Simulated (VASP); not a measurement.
# Ca3SbP (Pm-3m) in VASP: settings compared, part 2 of 2

VASP 6.6.1. The steps go on from the part before.

## Step 3: Relaxation of cell and atoms, PBEsol+D3(BJ)

Input file INCAR:

```
ALGO = Normal ; EDIFF = 1E-6
EDIFFG = -0.02 ; ENCUT = 600
GGA = PS ; IBRION = 2
ISIF = 3 ; ISMEAR = 0
IVDW = 12 ; LASPH = T
LCHARG = F ; LREAL = F
LWAVE = F ; NELM = 60
NSW = 80 ; PREC = Accurate
SIGMA = 0.01
```

Input file KPOINTS:

```
k-points
0
Gamma
  4 4 4
```

Input file POSCAR:

```
Ca3SbP
1.0
    5.3824437700      0.0000000000      0.0000000000
    0.0000000000      5.3824437700      0.0000000000
    0.0000000000      0.0000000000      5.3824437700
Ca Sb P
3 1 1
Direct
    0.0000000000      0.5000000000      0.5000000000
    0.5000000000      0.0000000000      0.5000000000
    0.5000000000      0.5000000000      0.0000000000
    0.0000000000      0.0000000000      0.0000000000
    0.5000000000      0.5000000000      0.5000000000
```

Potentials or basis: VASP PAW PBE potentials, release 64 (Ca_sv, Sb, P).

Run with:

```sh
cat potpaw_PBE.64/Ca_sv/POTCAR potpaw_PBE.64/Sb/POTCAR potpaw_PBE.64/P/POTCAR > POTCAR
mpirun -np 1 vasp_std > vasp.out
```

OUTCAR:

```text
EDIFF = 1E-6
   EDIFFG = -0.02
   ENCUT = 600
   GGA = PS
   IBRION = 2
   ISIF = 3
   ISMEAR = 0
   IVDW = 12
   LASPH = T
   LREAL = F
   NELM = 60
   NSW = 80
   PREC = Accurate
 IVDW          = 12

 ion  position               nearest neighbor table
   1  0.000  0.500  0.500-   5 2.69   5 2.69
   2  0.500  0.000  0.500-   5 2.69   5 2.69
   3  0.500  0.500  0.000-   5 2.69   5 2.69
   4  0.000  0.000  0.000-
   5  0.500  0.500  0.500-   1 2.69   2 2.69   3 2.69   3 2.69   2 2.69   1 2.69

  LATTYP: Found a simple cubic cell.
 ALAT       =     5.3824437700

  Lattice vectors:

 A1 = (   5.3824437700,   0.0000000000,   0.0000000000)
 A2 = (   0.0000000000,   5.3824437700,   0.0000000000)
 A3 = (   0.0000000000,   0.0000000000,   5.3824437700)

Analysis of symmetry for initial positions (statically):
=====================================================================
 Subroutine PRICEL returns:
 Original cell was already a primitive cell.
[... 169 lines left out ...]
 fundamental gap:      0.5860350365
 Fermi energy:         3.4797203464

 k-point     1 :       0.0000    0.0000    0.0000
  band No.  band energies     occupation
      1     -37.6551      2.00000
      2     -37.6322      2.00000
      3     -37.6322      2.00000
      4     -18.8352      2.00000
      5     -18.8352      2.00000
      6     -18.8352      2.00000
[... 344 lines left out ...]
--------------------------------------- Ionic step        3  -------------------------------------------

 number of electron      40.0000002 magnetization

 Free energy of the ion-electron system (eV)
  ---------------------------------------------------
  ext. energy  EPLUGINS =         0.00000000
  ---------------------------------------------------
  free energy    TOTEN  =       -21.63549960 eV

  energy without entropy =      -21.63549960  energy(sigma->0) =      -21.63549960

 E-fermi :   3.9863     XC(G=0):  -8.9800

 val. band max:        3.8414455204   @ k =   0.0000   0.0000   0.0000
 cond. band min:       4.3563296979   @ k =   0.0000   0.0000   0.0000
 fundamental gap:      0.5148841775
 Fermi energy:         3.9862743897

 k-point     1 :       0.0000    0.0000    0.0000
  band No.  band energies     occupation
      1     -36.9479      2.00000
      2     -36.9149      2.00000
      3     -36.9149      2.00000
      4     -18.1726      2.00000
      5     -18.1726      2.00000
      6     -18.1726      2.00000
[... 295 lines left out ...]
  FREE ENERGIE OF THE ION-ELECTRON SYSTEM (eV)
  ---------------------------------------------------
  free  energy   TOTEN  =       -23.3265455612 eV

  energy  without entropy=      -23.3265455612  energy(sigma->0) =      -23.32654556

 reached required accuracy - stopping structural energy minimisation
```

OSZICAR:

```text
N       E                     dE             d eps       ncg     rms          rms(c)
DAV:   1     0.380909488158E+03    0.38091E+03   -0.20258E+04   480   0.165E+03
DAV:   2     0.106688697264E+02   -0.37024E+03   -0.36796E+03   504   0.442E+02
DAV:   3    -0.208610428397E+02   -0.31530E+02   -0.30261E+02   840   0.903E+01
[... 31 lines left out ...]
DAV:   5    -0.216354654155E+02   -0.94326E-04   -0.13684E-04   792   0.597E-02    0.397E-02
DAV:   6    -0.216354962919E+02   -0.30876E-04   -0.39575E-05   792   0.368E-02    0.218E-02
DAV:   7    -0.216355007851E+02   -0.44931E-05   -0.15689E-05   848   0.243E-02    0.547E-03
DAV:   8    -0.216354997726E+02    0.10125E-05   -0.37896E-07   360   0.491E-03    0.267E-03
DAV:   9    -0.216354995973E+02    0.17529E-06   -0.14064E-07   328   0.265E-03
   3 F= -.23326546E+02 E0= -.23326546E+02  d E =-.111692E+00
```

CONTCAR:

```text
Ca3SbP
   1.00000000000000
     5.2474093728902407   -0.0000000000000000   -0.0000000000000000
     0.0000000000000000    5.2474093728902407    0.0000000000000000
     0.0000000000000000    0.0000000000000000    5.2474093728902407
  Ca              Sb              P
     3     1     1
Direct
     0.0000000000000000    0.5000000000000000    0.5000000000000000
     0.5000000000000000    0.0000000000000000    0.5000000000000000
     0.5000000000000000    0.5000000000000000    0.0000000000000000
     0.0000000000000000    0.0000000000000000    0.0000000000000000
     0.5000000000000000    0.5000000000000000    0.5000000000000000

  0.00000000E+00  0.00000000E+00  0.00000000E+00
  0.00000000E+00  0.00000000E+00  0.00000000E+00
  0.00000000E+00  0.00000000E+00  0.00000000E+00
  0.00000000E+00  0.00000000E+00  0.00000000E+00
  0.00000000E+00  0.00000000E+00  0.00000000E+00
```

Wall time 2.8 min (1 thread of Intel Xeon Platinum 8488C (Sapphire Rapids), shared host); peak memory 0.37 GiB.

What came out:

```yaml
Free_energy: -23.3265 eV
Relaxed_volume: 28.90 Å³/atom
Relaxed_cell: a = 5.247 Å, b = 5.247 Å, c = 5.247 Å, α = 90.00°, β = 90.00°, γ = 90.00°
Space_group_after_relaxing_to_0.1_Å: Pm-3m (No. 221)
Energy_gained_by_relaxing: 22.3 meV/atom
Ionic_steps: 3
Pressure_after_relaxing: 0.0 GPa
Band_gap_on_the_k_mesh: 0.51 eV
Dispersion_energy_per_atom: -0.338 eV
```

The path:
| step | energy change (eV) | largest force (eV/Å) | pressure (GPa) | volume (Å³) |
| --- | --- | --- | --- | --- |
| 1 | 0.0000 | 0.0000 | -2.94 | 155.93 |
| 2 | -0.1104 | 0.0000 | 0.36 | 143.36 |
| 3 | -0.1117 | 0.0000 | 0.01 | 144.49 |

Final structure:
```xyz
5
Lattice="5.2474 0.0000 0.0000 0.0000 5.2474 0.0000 0.0000 0.0000 5.2474" Properties=species:S:1:pos:R:3 pbc="T T T"
Ca    0.0000    2.6237    2.6237
Ca    2.6237    0.0000    2.6237
Ca    2.6237    2.6237    0.0000
Sb    0.0000    0.0000    0.0000
P     2.6237    2.6237    2.6237
```

Levels at points of the mesh, in eV from the valence-band top:
```csv
k point,band 18,band 19,band 20,band 21,band 22,band 23
"(0.00, 0.00, 0.00)",0.00,0.00,0.00,0.51,0.51,0.81
"(0.50, 0.00, 0.00)",-1.74,-1.14,-1.14,1.18,1.42,1.76
"(0.50, 0.50, 0.00)",-1.44,-1.44,-1.10,1.69,1.69,1.85
"(0.50, 0.50, 0.50)",-1.84,-1.84,-1.84,1.96,1.96,1.96
```

Caveat: the PAW data sets were made with another functional, which shifts forces and pressure a little; spin-orbit coupling is left out, which moves the levels of the heavy elements. A k mesh can miss the band edges.
